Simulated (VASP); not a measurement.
# Ta2O5 (P1) in VASP: single point with PBEsol

Aim: the single point of Ta2O5 with PBEsol.

Everything below comes from runs of VASP 6.6.1. Logs are shortened: lines on timing, memory, paths and dates and some standing lists are left out, and cuts for length are marked.

### 1 The cell of the first run

The typed cell holds 7 atoms: a = 3.860 Å, b = 4.019 Å, c = 5.856 Å, α = 111.67°, β = 110.88°, γ = 80.99°.

### 2 Single point, PBEsol (atoms moved at random and the cell strained at random)

File INCAR:

```
ALGO = Normal
EDIFF = 1E-6
ENCUT = 520
GGA = PS
ISIF = 2
ISMEAR = 0
LASPH = True
LCHARG = False
LREAL = False
LWAVE = False
NBANDS = 35
NELM = 80
PREC = Accurate
SIGMA = 0.05
```

File KPOINTS:

```
k-points
0
Gamma
  8 8 6
```

File POSCAR:

```
Ta2O5
1.0
    2.9431280136     -2.4973548254     -0.0133678939
    3.0480021283      2.6197142034     -0.0193270338
   -2.7661878004     -0.0613177502      5.1615219473
Ta O
2 5
Direct
    0.2293074000      0.1443300084      0.3040788068
    0.8419252123      0.7749247839      0.6930513519
    0.6366025314      0.1954459147      0.6449194930
    0.2268194262      0.1202633447      0.9415843505
    0.3003762863      0.7363638376      0.5115555841
    0.8983190650      0.7765747886      0.0519020829
    0.7576490788      0.3610983221      0.3529083308
```

Potentials or basis: VASP PAW PBE potentials, release 64 (Ta_pv, O).

Started as:

```bash
$ cat potpaw_PBE.64/Ta_pv/POTCAR potpaw_PBE.64/O/POTCAR > POTCAR
$ mpirun -np 1 vasp_std > vasp.out
```

OUTCAR:

```text
EDIFF = 1E-6
   ENCUT = 520
   GGA = PS
   ISIF = 2
   ISMEAR = 0
   LASPH = True
   LREAL = False
   NELM = 80
   PREC = Accurate

 ion  position               nearest neighbor table
   1  0.229  0.144  0.304-   6 1.91   7 1.96   3 2.01   4 2.09   7 2.23   5 2.25   5 2.31   2 3.19
                             2 3.25   2 3.29   2 3.31
   2  0.842  0.775  0.693-   3 1.83   4 1.97   5 1.98   7 2.03   6 2.03   5 2.33   3 2.46   1 3.19
                             1 3.25   1 3.29   1 3.31
   3  0.637  0.195  0.645-   2 1.83   1 2.01   2 2.46
   4  0.227  0.120  0.942-   2 1.97   1 2.09
   5  0.300  0.736  0.512-   2 1.98   1 2.25   1 2.31   2 2.33
   6  0.898  0.777  0.052-   1 1.91   2 2.03
   7  0.758  0.361  0.353-   1 1.96   2 2.03   1 2.23

  LATTYP: Found a triclinic cell.
 ALAT       =     4.0191532710
 B/A-ratio  =     1.4909778997
 C/A-ratio  =     2.3004653018
 COS(alpha) =     0.0122000532
 COS(beta)  =     0.5378844383
 COS(gamma) =     0.7715352216

  Lattice vectors:

 A1 = (   3.0480021283,   2.6197142034,  -0.0193270338)
 A2 = (   5.9911301419,   0.1223593780,  -0.0326949277)
 A3 = (  -0.0720660985,   7.6757416044,  -5.1541131933)

Analysis of symmetry for initial positions (statically):
=====================================================================
 Subroutine PRICEL returns:
 Original cell was already a primitive cell.

 Routine SETGRP: Setting up the symmetry group for a
 triclinic supercell.

 Subroutine GETGRP returns: Found  1 space group operations
 (whereof  1 operations were pure point group operations)
 out of a pool of  2 trial point group operations.

The static configuration has the point symmetry C_1 .

Analysis of symmetry for dynamics (positions and initial velocities):
=====================================================================
 Subroutine PRICEL returns:
 Original cell was already a primitive cell.

 Routine SETGRP: Setting up the symmetry group for a
 triclinic supercell.

 Subroutine GETGRP returns: Found  1 space group operations
 (whereof  1 operations were pure point group operations)
 out of a pool of  2 trial point group operations.

The dynamic configuration has the point symmetry C_1 .

 Subroutine INISYM returns: Found  1 space group operations
 (whereof  1 operations are pure point group operations),
 and found     1 'primitive' translations

----------------------------------------------------------------------------------------

                                     Primitive cell

  volume of cell :      78.8540

  direct lattice vectors                    reciprocal lattice vectors
     2.943128014 -2.497354825 -0.013367894     0.171462872 -0.198834234  0.089529104
     3.048002128  2.619714203 -0.019327034     0.163479052  0.192178564  0.089895523
    -2.766187800 -0.061317750  5.161521947     0.001056212  0.000204639  0.194309787

  length of vectors
     3.859917399  4.019153271  5.856352416     0.277398683  0.267841756  0.194312765

  position of ions in fractional coordinates (direct lattice)
     0.229307400  0.144330008  0.304078807
     0.841925212  0.774924784  0.693051352
     0.636602531  0.195445915  0.644919493
     0.226819426  0.120263345  0.941584351
     0.300376286  0.736363838  0.511555584
     0.898319065  0.776574789  0.051902083
     0.757649079  0.361098322  0.352908331

  ion indices of the primitive-cell ions
   primitive index   ion index
                 1           1
                 2           2
                 3           3
                 4           4
                 5           5
                 6           6
                 7           7

----------------------------------------------------------------------------------------

 KPOINTS: k-points

Automatic generation of k-mesh.
 Grid dimensions read from file:
 generate k-points for:    8    8    6

 Generating k-lattice:

  Cartesian coordinates                     Fractional coordinates (reciprocal lattice)
     0.021432859 -0.024854279  0.011191138     0.125000000 -0.000000000 -0.000000000
     0.020434882  0.024022321  0.011236940    -0.000000000  0.125000000  0.000000000
     0.000176035  0.000034106  0.032384964    -0.000000000  0.000000000  0.166666667

  Length of vectors
     0.034674835  0.033480219  0.032385461

  Shift w.r.t. Gamma in fractional coordinates (k-lattice)
     0.000000000  0.000000000  0.000000000

 Subroutine IBZKPT returns following result:
 ===========================================

 Found    196 irreducible k-points:

 Following reciprocal coordinates:
            Coordinates               Weight
  0.000000  0.000000  0.000000      1.000000
  0.125000 -0.000000  0.000000      2.000000
  0.250000 -0.000000  0.000000      2.000000
  0.375000  0.000000 -0.000000      2.000000
  0.500000 -0.000000  0.000000      1.000000
  0.000000  0.125000  0.000000      2.000000
[... 16 lines left out ...]
  0.125000  0.375000  0.000000      2.000000
  0.250000  0.375000  0.000000      2.000000
 [... further k-points ...]
   k-points           NKPTS =    196   k-points in BZ     NKDIM =    196   number of bands    NBANDS=     35
   number of dos      NEDOS =    301   number of ions     NIONS =      7
   total plane-waves  NPLWV =  43200
   dimension x,y,z NGX =    30 NGY =   30 NGZ =   48
   dimension x,y,z NGXF=    60 NGYF=   60 NGZF=   96
   ions per type =               2   5
   NGX,Y,Z   is equivalent  to a cutoff of  12.92, 12.41, 13.63 a.u.
   NGXF,Y,Z  is equivalent  to a cutoff of  25.84, 24.82, 27.25 a.u.
 SYSTEM =  unknown system
   PREC   = accura    normal or accurate (medium, high low for compatibility)
   ISTART =      0    job   : 0-new  1-cont  2-samecut
   ICHARG =      2    charge: 1-file 2-atom 10-const
   ISPIN  =      1    spin polarized calculation?
   LNONCOLLINEAR =      F non collinear calculations
   LSORBIT =      F    spin-orbit coupling
   LASPH  =      T    aspherical Exc in radial PAW
   ENCUT  =  520.0 eV  38.22 Ry    6.18 a.u.   7.18  7.47 10.89*2*pi/ulx,y,z
   NELM   =     80;   NELMIN=  2; NELMDL= -5     # of ELM steps
   EDIFF  = 0.1E-05   stopping-criterion for ELM
   LREAL  =      F    real-space projection
   EDIFFG = 0.1E-04   stopping-criterion for IOM
   NSW    =      0    number of steps for IOM
   IBRION =     -1    ionic relax: 0-MD 1-quasi-New 2-CG
   NFREE  =      0    steps in history (QN), initial steepest desc. (CG)
   ISIF   =      2    stress and relaxation
   ISYM   =      2    0-nonsym 1-usesym 2-fastsym
   POTIM  = 0.5000    time-step for ionic-motion
   TEBEG  =    0.0;   TEEND  =   0.0 temperature during run
   PSTRESS=    0.0 pullay stress
   NELECT =      52.0000    total number of electrons
   NUPDOWN=      -1.0000    fix difference up-down
   EMIN   =  10.00;   EMAX   =-10.00  energy-range for DOS
   EFERMI =   0.00;   METHOD = LEGACY
   ISMEAR =     0;   SIGMA  =   0.05  broadening in eV -4-tet -1-fermi 0-gaus
   EFERMI_NEDOS =   21; number of points for ismear=-14 and -15
   IALGO  =     38    algorithm
   IMIX   =      4    mixing-type and parameters
     AMIX     =   0.40;   BMIX     =  1.00
     AMIX_MAG =   1.60;   BMIX_MAG =  1.00
  volume/ion in A,a.u.               =      11.26        76.02
  Fermi-wavevector in a.u.,A,eV,Ry     =   1.424956  2.692776 27.626622  2.030499
  Thomas-Fermi vector in A             =   2.545392
   LORBIT       =      0    0 simple, 1 ext, 2 COOP (PROOUT), +10 PAW based schemes
   GGA     = PS    functional components
   LHFCALC =     F    Hartree Fock is set to
   AEXX    =    0.0000 exact exchange contribution
   IVDW    =     0    specifies the selected vdW correction
   LEPSILON=     F    determine dielectric tensor
   LRPA    =     F    only Hartree local field effects (RPA)
 non-spin polarized calculation
 Gauss-broadening in eV      SIGMA  =   0.05
  energy-cutoff  :      520.00
  volume of cell :       78.85
 maximum number of plane-waves:      2142
 NGX is ok and might be reduce to    30
   NGX = 15   NGY = 15   NGZ = 21

 number of electron      52.0000003 magnetization

 Free energy of the ion-electron system (eV)
  ---------------------------------------------------
  ext. energy  EPLUGINS =         0.00000000
  ---------------------------------------------------
  free energy    TOTEN  =       -67.68993348 eV

  energy without entropy =      -67.68993348  energy(sigma->0) =      -67.68993348

 E-fermi :   3.5542     XC(G=0): -11.6065

 val. band max:        3.3460403217   @ k =   0.5000   0.5000   0.5000
 cond. band min:       5.1087893702   @ k =   0.0000   0.5000   0.0000
 fundamental gap:      1.7627490485
 Fermi energy:         3.5542216503

 k-point     1 :       0.0000    0.0000    0.0000
  band No.  band energies     occupation
      1     -31.9240      2.00000
      2     -31.8895      2.00000
      3     -31.6895      2.00000
      4     -31.6527      2.00000
      5     -31.4911      2.00000
      6     -31.3903      2.00000
[... 27 lines left out ...]
     34       9.4420      0.00000
     35      10.2016      0.00000

 k-point     2 :       0.1250   -0.0000    0.0000
  band No.  band energies     occupation
      1     -31.9225      2.00000
      2     -31.8870      2.00000
      3     -31.7040      2.00000
      4     -31.6491      2.00000
      5     -31.4976      2.00000
      6     -31.3972      2.00000
[... 27 lines left out ...]
     34       9.3996      0.00000
     35      10.1219      0.00000

 k-point     3 :       0.2500   -0.0000    0.0000
  band No.  band energies     occupation
      1     -31.9223      2.00000
      2     -31.8791      2.00000
      3     -31.7300      2.00000
      4     -31.6490      2.00000
      5     -31.5118      2.00000
      6     -31.4137      2.00000
[... 27 lines left out ...]
     34       9.6008      0.00000
     35      10.0474      0.00000
[... 723 lines left out ...]
 k-point    23 :       0.1250    0.3750    0.0000
  band No.  band energies     occupation
      1     -31.9565      2.00000
      2     -31.8545      2.00000
      3     -31.7231      2.00000
      4     -31.6416      2.00000
      5     -31.4937      2.00000
      6     -31.4578      2.00000
[... 27 lines left out ...]
     34       9.3987      0.00000
     35       9.9702      0.00000

 k-point    24 :       0.2500    0.3750    0.0000
  band No.  band energies     occupation
      1     -31.9755      2.00000
      2     -31.8225      2.00000
      3     -31.7530      2.00000
      4     -31.6508      2.00000
      5     -31.5165      2.00000
      6     -31.4538      2.00000
[... 27 lines left out ...]
     34       9.2794      0.00000
     35       9.9222      0.00000

 [... further k-points ...]
[... 5 lines left out ...]
  --------------------------------------------------------------------------------------
  -------------------------------------------------------------------------------------
  Total        1.4953736      5.3269151     -3.9696451      0.7063517     -0.3240115      2.5545025
  in kB       30.3834268    108.2337794    -80.6563810     14.3518552     -6.5833581     51.9031104
  external PRESSURE =      19.3202751 kB  Pullay stress =       0.0000000 kB

 VOLUME and BASIS-vectors are now :
 -----------------------------------------------------------------------------
  energy-cutoff  :      520.00
  volume of cell :       78.85
      direct lattice vectors                 reciprocal lattice vectors
     2.943128014 -2.497354825 -0.013367894     0.171462872 -0.198834234  0.089529104
     3.048002128  2.619714203 -0.019327034     0.163479052  0.192178564  0.089895523
    -2.766187800 -0.061317750  5.161521947     0.001056212  0.000204639  0.194309787

 POSITION                                       TOTAL-FORCE (eV/Angst)
 -----------------------------------------------------------------------------------
      0.27366     -0.21320      1.56365         1.048412      0.600603     -3.269201
      2.92276     -0.11500      3.55097        -0.132619     -2.680544      3.944333
      0.68535     -1.11735      3.31648         2.005101      2.455175      0.012318
     -1.57048     -0.30913      4.85465        -0.745580     -0.246326      2.095508
      1.71343      1.14755      2.62216        -3.276363      1.245889     -1.490494
      4.86730     -0.21220      0.24088        -0.263156     -0.311918     -1.040776
      2.35428     -0.96778      1.80444         1.364205     -1.062879     -0.251689
 -----------------------------------------------------------------------------------
    total drift:                               -0.000484     -0.000405      0.000086

  FREE ENERGIE OF THE ION-ELECTRON SYSTEM (eV)
  ---------------------------------------------------
  free  energy   TOTEN  =       -67.6899334762 eV

  energy  without entropy=      -67.6899334762  energy(sigma->0) =      -67.68993348
```

It took 14 min on 1 thread of Intel Xeon 8259CL, shared host; peak memory 0.5 GiB.

Results:

- Free energy: -67.6899 eV
- Pressure: 1.9 GPa
- Largest force: 4.771 eV/Å
- Band gap on the k mesh: 1.76 eV (least direct gap 2.28 eV)

Forces in eV/Å, atoms in the order of the input:
```
Ta   1.048  0.601 -3.269
Ta  -0.133 -2.681  3.944
O    2.005  2.455  0.012
O   -0.746 -0.246  2.096
O   -3.276  1.246 -1.490
O   -0.263 -0.312 -1.041
O    1.364 -1.063 -0.252
```

Levels at points of the mesh, in eV from the valence-band top:
| k point | band 24 | band 25 | band 26 | band 27 | band 28 | band 29 |
| --- | --- | --- | --- | --- | --- | --- |
| (0.00, 0.00, 0.00) | -1.29 | -1.00 | -0.32 | 3.04 | 3.47 | 3.64 |
| (0.50, 0.00, 0.00) | -1.26 | -0.81 | -0.46 | 2.03 | 3.02 | 3.70 |
| (0.00, 0.50, 0.00) | -1.28 | -0.92 | -0.62 | 1.76 | 3.45 | 3.69 |
| (0.50, 0.50, 0.00) | -0.94 | -0.57 | -0.11 | 2.23 | 2.72 | 3.37 |
| (0.00, 0.00, 0.50) | -1.28 | -0.79 | -0.69 | 3.19 | 3.71 | 3.84 |
| (0.50, 0.00, 0.50) | -1.28 | -0.90 | -0.65 | 2.66 | 3.44 | 3.57 |
| (0.00, 0.50, 0.50) | -1.55 | -0.93 | -0.52 | 3.08 | 3.35 | 3.61 |
| (0.50, 0.50, 0.50) | -1.14 | -0.68 | 0.00 | 2.31 | 2.86 | 3.13 |

Caveat: the cell differs from its parent crystal (atoms moved at random and the cell strained at random); the stress differs along the axes, from -8 to 11 GPa; the PAW data sets were made with another functional, which shifts forces and pressure a little; spin-orbit coupling is left out, which moves the levels of the heavy elements.
